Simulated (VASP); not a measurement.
# Na2S: vacancies and antisites compared, part 7 of 14

Aim: formation energies of the vacancies and antisites of Na2S, in the two limits of its composition. The start is a cell from a database of measured crystal structures.

VASP 6.6.1, plane waves and PAW; the level of theory is named at each step.

So far. Step 7 (Relaxing the defect, 35 atoms, spin collinear, charge 0): Levels at the Fermi energy are partly filled: the carrier is shared among close levels or spread over a band.

The database entry behind the starting cell differs from later determinations by our own check (about 0.15 % long), so it need not match the best structure at ambient conditions.

### Step 8. Relaxing the defect, 35 atoms, charge -1

This step: PBE; plane waves and PAW (S, Na) (VASP 6.6.1).

This cell carries charge -1, set by NELECT and balanced by a uniform background.

File INCAR:

```
SYSTEM = Na23S12
PREC = Normal
ENCUT = 300
EDIFF = 1E-05
NELM = 120
ISMEAR = 0
SIGMA = 0.05
LREAL = Auto
ALGO = Fast
GGA = PE
NELECT = 96
LORBIT = 11
LWAVE = True
LCHARG = .FALSE.
NCORE = 8
IBRION = 2
NSW = 50
ISIF = 2
EDIFFG = -0.03
POTIM = 0.4
MAXMIX = 40
ISYM = 0
```

File POSCAR:

```
Na23S12
1.0
    0.0000000000      6.5470000000      6.5470000000
    6.5470000000      0.0000000000      6.5470000000
    9.8205000000      9.8205000000      0.0000000000
S Na
12 23
Direct
    0.0000000000      0.0000000000      0.0000000000
    0.0000000000      0.0000000000      0.3333333300
    0.0000000000      0.0000000000      0.6666666700
    0.0000000000      0.5000000000      0.0000000000
    0.0002094700      0.4975813400      0.3326960300
    0.0000000000      0.5000000000      0.6666666700
    0.5000000000      0.0000000000      0.0000000000
    0.5059028400      0.9987102300      0.3333512600
    0.5000000000      0.0000000000      0.6666666700
    0.5019546900      0.4990411400      0.9993495200
    0.4917348500      0.5065348700      0.3354464000
    0.5000000000      0.5000000000      0.6666666700
    0.3750000000      0.3750000000      0.5833333300
    0.3750000000      0.3750000000      0.9166666700
    0.3750000000      0.8750000000      0.2500000000
    0.3750000000      0.8750000000      0.5833333300
    0.3750000000      0.8750000000      0.9166666700
    0.8750000000      0.3750000000      0.2500000000
    0.8750000000      0.3750000000      0.5833333300
    0.8750000000      0.3750000000      0.9166666700
    0.8750000000      0.8750000000      0.2500000000
    0.8750000000      0.8750000000      0.5833333300
    0.8750000000      0.8750000000      0.9166666700
    0.1250000000      0.1250000000      0.0833333300
    0.1291618400      0.1219995100      0.4161900900
    0.1250000000      0.1250000000      0.7500000000
    0.1260069600      0.6275457600      0.0813000900
    0.1180816100      0.6264418500      0.4162969500
    0.1250000000      0.6250000000      0.7500000000
    0.6270964400      0.1250499100      0.0832968600
    0.6233628000      0.1262026800      0.4185416600
    0.6250000000      0.1250000000      0.7500000000
    0.6221276300      0.6213410600      0.0853490600
    0.6250000000      0.6250000000      0.4166666700
    0.6250000000      0.6250000000      0.7500000000
```

File KPOINTS:

```
Automatic mesh
0
Gamma
2 2 1
0 0 0
```

The projector-augmented-wave data sets are S and Na (PBE family, release 64).

Launch:

```bash
> mpirun -np 8 vasp_std
```

Output:

```text
[... set-up lines as in an earlier step ...]
 entering main loop
       N       E                     dE             d eps       ncg     rms          rms(c)
DAV:   1     0.413196379882E+03    0.41320E+03   -0.22721E+04   528   0.702E+02
DAV:   2    -0.500055607448E+02   -0.46320E+03   -0.44063E+03   736   0.166E+02
DAV:   3    -0.123015615004E+03   -0.73010E+02   -0.72426E+02   656   0.678E+01
DAV:   4    -0.126065433699E+03   -0.30498E+01   -0.30427E+01   632   0.179E+01
DAV:   5    -0.126198503146E+03   -0.13307E+00   -0.13302E+00   688   0.352E+00BRMIX: very serious problems
 the old and the new charge density differ
 old charge density:    95.00000 new   95.99999
    0.133E+01
RMM:   6    -0.115522477154E+03    0.10676E+02   -0.21738E+01   528   0.954E+00    0.900E+00
RMM:   7    -0.115094232975E+03    0.42824E+00   -0.12057E+01   528   0.705E+00    0.756E+00
RMM:   8    -0.115508556625E+03   -0.41432E+00   -0.17668E+00   528   0.382E+00    0.490E+00
RMM:   9    -0.115183642412E+03    0.32491E+00   -0.57251E-01   559   0.162E+00    0.141E+00
RMM:  10    -0.115250516715E+03   -0.66874E-01   -0.50530E-01   551   0.156E+00    0.270E+00
RMM:  11    -0.115210542665E+03    0.39974E-01   -0.79272E-02   528   0.777E-01    0.969E-01
RMM:  12    -0.115210201555E+03    0.34111E-03   -0.33819E-02   536   0.463E-01    0.140E-01
RMM:  13    -0.115211291596E+03   -0.10900E-02   -0.10353E-02   595   0.258E-01    0.258E-01
RMM:  14    -0.115211183970E+03    0.10763E-03   -0.96491E-04   545   0.955E-02    0.165E-01
RMM:  15    -0.115211092458E+03    0.91512E-04   -0.81996E-04   528   0.713E-02    0.145E-02
RMM:  16    -0.115211104067E+03   -0.11609E-04   -0.13851E-04   581   0.346E-02    0.135E-02
RMM:  17    -0.115211102658E+03    0.14093E-05   -0.13762E-05   338   0.125E-02
   1 F= -.11521110E+03 E0= -.11521110E+03  d E =-.115211E+03
 curvature:   0.00 expect dE= 0.000E+00 dE for cont linesearch  0.000E+00
 trial: gam= 0.00000 g(F)=  0.107E+00 g(S)=  0.000E+00 ort = 0.000E+00 (trialstep = 0.100E+01)
 search vector abs. value=  0.107E+00
 bond charge predicted
       N       E                     dE             d eps       ncg     rms          rms(c)
DAV:   1    -0.115299311943E+03   -0.88208E-01   -0.18829E+00   624   0.326E+00    0.874E-01
RMM:   2    -0.115326768317E+03   -0.27456E-01   -0.18241E-01   528   0.132E+00    0.116E+00
RMM:   3    -0.115309337628E+03    0.17431E-01   -0.70873E-02   554   0.732E-01    0.104E+00
RMM:   4    -0.115310582997E+03   -0.12454E-02   -0.89980E-03   560   0.315E-01    0.604E-01
RMM:   5    -0.115310220228E+03    0.36277E-03   -0.20593E-03   591   0.133E-01    0.354E-01
RMM:   6    -0.115310271050E+03   -0.50823E-04   -0.54385E-03   568   0.148E-01    0.208E-01
RMM:   7    -0.115310123888E+03    0.14716E-03   -0.18347E-03   531   0.905E-02    0.100E-01
RMM:   8    -0.115310069432E+03    0.54456E-04   -0.56594E-04   549   0.524E-02    0.772E-02
RMM:   9    -0.115310072916E+03   -0.34840E-05   -0.37821E-04   530   0.432E-02    0.415E-02
RMM:  10    -0.115310067530E+03    0.53868E-05   -0.78686E-05   478   0.215E-02
   2 F= -.11531007E+03 E0= -.11531007E+03  d E =-.989649E-01
[... from here on, the cycles between the ionic steps are left out ...]
   3 F= -.11550641E+03 E0= -.11550641E+03  d E =-.295307E+00
   4 F= -.11542642E+03 E0= -.11542642E+03  d E =-.215315E+00
   5 F= -.11555321E+03 E0= -.11555321E+03  d E =-.342104E+00
   6 F= -.11560094E+03 E0= -.11560094E+03  d E =-.477368E-01
   7 F= -.11566859E+03 E0= -.11566859E+03  d E =-.115382E+00
   8 F= -.11566909E+03 E0= -.11566909E+03  d E =-.115880E+00
   9 F= -.11568577E+03 E0= -.11568577E+03  d E =-.166835E-01
  10 F= -.11569245E+03 E0= -.11569245E+03  d E =-.233628E-01
  11 F= -.11569866E+03 E0= -.11569866E+03  d E =-.620846E-02
  12 F= -.11570086E+03 E0= -.11570086E+03  d E =-.840753E-02
  13 F= -.11570088E+03 E0= -.11570088E+03  d E =-.843341E-02
 curvature:  -6.39 expect dE=-0.348E-02 dE for cont linesearch -0.570E-05
 trial: gam= 0.29228 g(F)=  0.545E-03 g(S)=  0.000E+00 ort =-0.509E-04 (trialstep = 0.499E+01)
 search vector abs. value=  0.763E-03
 bond charge predicted
       N       E                     dE             d eps       ncg     rms          rms(c)
DAV:   1    -0.115701718016E+03   -0.84273E-03   -0.13362E-01   536   0.102E+00    0.251E-01
RMM:   2    -0.115702767505E+03   -0.10495E-02   -0.99915E-03   529   0.359E-01    0.205E-01
RMM:   3    -0.115702886846E+03   -0.11934E-03   -0.38106E-03   657   0.193E-01    0.186E-01
RMM:   4    -0.115702737157E+03    0.14969E-03   -0.28601E-04   531   0.527E-02    0.160E-01
RMM:   5    -0.115702633073E+03    0.10408E-03   -0.32956E-04   527   0.416E-02    0.138E-01
RMM:   6    -0.115702624040E+03    0.90326E-05   -0.30379E-04   559   0.386E-02    0.940E-02
RMM:   7    -0.115702634796E+03   -0.10755E-04   -0.13358E-04   531   0.286E-02    0.986E-02
RMM:   8    -0.115702630695E+03    0.41009E-05   -0.32430E-05   400   0.157E-02
  14 F= -.11570263E+03 E0= -.11570263E+03  d E =-.174743E-02
 trial-energy change:   -0.001747  1 .order   -0.001726   -0.002646   -0.000805
 step:   7.1741(harm=  7.1741)  dis= 0.01123  next Energy=  -115.702785 (dE=-0.190E-02)
 reached required accuracy - stopping structural energy minimisation
 writing wavefunctions
```

Wall time 2.3 min (8 MPI ranks of AMD EPYC 7R43, shared host); peak memory 0.83 GiB.

From OUTCAR (step 8):

```text
NELECT = 96

 ion  position               nearest neighbor table
   1  0.000  0.000  0.000-  27 2.82  30 2.82  23 2.83  24 2.83  21 2.83  26 2.83  17 2.83  20 2.83

 E-fermi :   0.7249

 k-point     1 :       0.0000    0.0000    0.0000
  band No.  band energies     occupation
    ...
     44       0.2713      2.00000
     45       0.2732      2.00000
     46       0.3634      2.00000
     47       0.4811      2.00000
     48       0.4917      2.00000
     49       2.7861      0.00000
     50       4.1640      0.00000
     51       4.5269      0.00000
     52       4.5538      0.00000
     53       4.5701      0.00000
    ...

  Total        3.9374106      3.9383842      3.5846558      0.3094413     -0.0092916     -0.0141647
  in kB        7.4932980      7.4951509      6.8219693      0.5888987     -0.0176828     -0.0269568
  external PRESSURE =       7.2701394 kB  Pullay stress =       0.0000000 kB

 POSITION                                       TOTAL-FORCE (eV/Angst)
 -----------------------------------------------------------------------------------
      6.56090      6.56043     13.09001        -0.002737     -0.003123      0.000068
      3.25578      3.25409      0.02260        -0.005196     -0.004365      0.003583
     13.09792     13.09824     13.09227         0.007437      0.003979     -0.002120
      3.28055      6.56044      9.80154         0.000708     -0.004269     -0.000389
      6.62445      9.76462      9.74359        -0.005670      0.006607      0.001167
      9.79047      6.53577      3.29885        -0.002693     -0.000860      0.004457
      6.56047      3.28025      9.80162        -0.003266      0.001158     -0.001027
      9.76624      6.62254      9.74338         0.006677     -0.000035      0.004848
      6.53683      9.78960      3.29969        -0.001170     -0.002336      0.001739
     12.99829     12.99723      6.64702        -0.004294     -0.003227      0.003601
      6.61924      6.61835      6.60647        -0.000533     -0.004468     -0.005656
      9.83608      9.83543      6.51357         0.003594      0.004878     -0.006928
      8.18228      8.18021      4.93193         0.004038      0.005494      0.007511
     11.45790     11.45868      4.91258        -0.006189     -0.008312      0.009082
      8.18978      4.95705      8.17892        -0.009594      0.009180      0.004288
     11.44624      8.17693      8.17547        -0.008862      0.004711     -0.004745
     14.71297     11.44116      8.19552        -0.005549     -0.000626      0.000266
      4.95741      8.18791      8.17823         0.010260     -0.008509      0.005222
      8.17585     11.44485      8.17412         0.007047     -0.007753     -0.003134
     11.44183     14.71145      8.19547         0.000679     -0.003589      0.000698
      8.19054      8.18979     11.41107        -0.002615     -0.003692     -0.012187
     11.39419     11.39229     11.53899         0.000213      0.001777     -0.000777
     14.80185     14.80149     11.38861         0.011080      0.011019     -0.016803
      1.64620      1.64563      1.62307        -0.004922     -0.005261      0.007913
[...]
-----------------------------------------------------------------------------------
    total drift:                               -0.000428     -0.001503      0.004911

  FREE ENERGIE OF THE ION-ELECTRON SYSTEM (eV)
  ---------------------------------------------------
  free  energy   TOTEN  =      -115.7026306947 eV

  energy  without entropy=     -115.7026306947  energy(sigma->0) =     -115.70263069

[... 6 parts as in an earlier step ...]

[... 6 further parts left out ...]
```

Step by step:

```csv
step,energy less that of the first step (eV),largest force (eV/Å)
1,0.0000,0.5907
2,-0.0990,0.4784
3,-0.2953,0.2978
4,-0.2153,0.8069
5,-0.3421,0.2350
6,-0.3898,0.1776
7,-0.4575,0.1535
8,-0.4580,0.1607
9,-0.4747,0.1119
10,-0.4813,0.0818
11,-0.4876,0.0441
12,-0.4898,0.0395
13,-0.4898,0.0393
14,-0.4915,0.0229
```

The atoms that moved most (Å):

```csv
atom,dx,dy,dz,length
Na27,0.006,0.268,-0.025,0.270
Na28,-0.257,0.038,0.047,0.264
Na31,-0.035,-0.261,0.014,0.264
Na30,0.256,-0.009,-0.013,0.257
Na25,0.015,-0.033,0.246,0.249
Na33,0.006,-0.003,-0.218,0.218
S10,-0.083,-0.103,0.093,0.162
S5,0.100,-0.051,-0.062,0.128
```

The relaxed structure:

```xyz
35
Lattice="0.0000 6.5470 6.5470 6.5470 0.0000 6.5470 9.8205 9.8205 0.0000" Properties=species:S:1:pos:R:3 pbc="T T T"
S     0.0139    0.0134   -0.0040
S     3.2558    3.2541    0.0226
S     6.5509    6.5512   -0.0017
S     3.2806    0.0134    3.2545
S     6.6244    3.2176    3.1966
S     9.7905    6.5358    3.2988
S     0.0135    3.2802    3.2546
S     9.7662    6.6225    9.7434
S     6.5368    9.7896    3.2997
S    12.9983   12.9972    6.6470
S     6.6192    6.6183    6.6065
S     9.8361    9.8354    6.5136
Na    8.1823    8.1802    4.9319
Na   11.4579   11.4587    4.9126
Na    8.1898    4.9571    8.1789
Na   11.4462    8.1769    8.1755
Na   14.7130   11.4412    8.1955
Na    4.9574    8.1879    8.1782
Na    8.1758   11.4448    8.1741
Na   11.4418   14.7115    8.1955
Na    8.1905    8.1898   11.4111
Na   11.3942   11.3923   11.5390
Na   14.8019   14.8015   11.3886
Na    1.6462    1.6456    1.6231
Na    4.9011    4.9000    1.8904
Na    8.1826    8.1820    1.6244
Na    4.9131    1.8918    4.9089
Na    7.9323    4.8995    4.9213
Na   11.4824    8.1735    4.8965
Na    1.8932    4.9149    4.9108
Na    4.9018    7.9303    4.9214
Na    8.1741   11.4813    4.8967
Na    4.9117    4.9086    7.9228
Na    8.2104    8.2089    8.1542
Na   11.4251   11.4253    8.2381
```

Numbers from this step:

```yaml
electronic_cycles: 131
electrons: 96
free_energy_toten: -115.7026 eV
fermi_energy: 0.7249 eV
```

The run ended after 14 ionic steps, 0.492 eV below its first step, once the forces on the free atoms met EDIFFG = -0.03.

The 4 first neighbours (S) lie 2.83 Å from the site in the perfect crystal and 2.97 Å on average after the relaxation (+4.6 %).

### Step 9. This defect's formation energies, 35 atoms, defect vacancy, element Na

This step: point defect, PBE; plane waves and PAW (VASP 6.6.1).

Derived from the runs above.

Numbers from this step:

| Item | Value |
| --- | --- |
| formation energy of the neutral defect | 2.887 eV |
| gap of the perfect supercell, on its mesh | 2.464 eV |
| dielectric constant in the correction | 6.861 |
| host formation enthalpy | -1.096 eV/atom |

The formation energy is the energy of the relaxed defect cell less that of the perfect cell, with each removed atom booked to its reference and each added atom taken from it. For charge q, q times the Fermi level (the perfect cell's valence-band top plus E_F) and an image-charge term are added.

References, in eV an atom: Na -1.311 (crystal Im-3m) and S -4.111 (S8 molecule). They were run at the supercell's cutoff and functional, without U, and count both elements from their own phases.

By charge state:

```csv
charge,"formation energy, Fermi level at the valence-band top (eV)",of which image charge (eV),shift of the far core potentials (eV),moment (μB),largest move from the displaced start (Å)
-1,3.034,0.222,-0.183,no spin,0.27
0,2.887,0.000,-0.132,0.90,0.23
```

The image-charge term is the point-charge Madelung energy over a dielectric constant of 6.86 (electrons and ions), scaled by 1 − (1 − 1/ε)/3. The potential shift aligns the single-particle levels and is not added to the energies; levels within 0.4 eV of an edge, or in cells whose shift exceeds 0.2 eV, are left out, since at this cell size they may be band states; some may be the defect's own. The shift reaches 0.18 eV here; since it is left out, levels between charges can be wrong by as much, and with them the order of the charges.

Levels between neighbouring charges run, above the valence-band top: (0/-1) at 0.15 eV. The gap of the perfect cell on its mesh is 2.46 eV; a level outside it means that one of its two charges is never the lower one for a Fermi level in the gap. Without the image-charge terms (0/-1) would lie at -0.07 eV, next to a band edge, so this level is mostly the correction.

(Continued in part 8 of 14.)

[Lines on the potential files, build, host, timing and source positions are cut from VASP's logs without a mark.]

[Logs are printed without paths, hosts, clocks, repeated set-up lines and the standing remarks that a program may print on its own settings, such as how far it seeks lower states.]

[Hosts, paths, dates, database ids (printed as entryN), source tags and the programs' standing remarks are cut or masked in the printed files.]

[In band tables of VASP the shares of atoms and orbitals are scaled to a sum of 1 inside the atoms' spheres.]

[Runs that stopped without an error message from VASP are left out.]
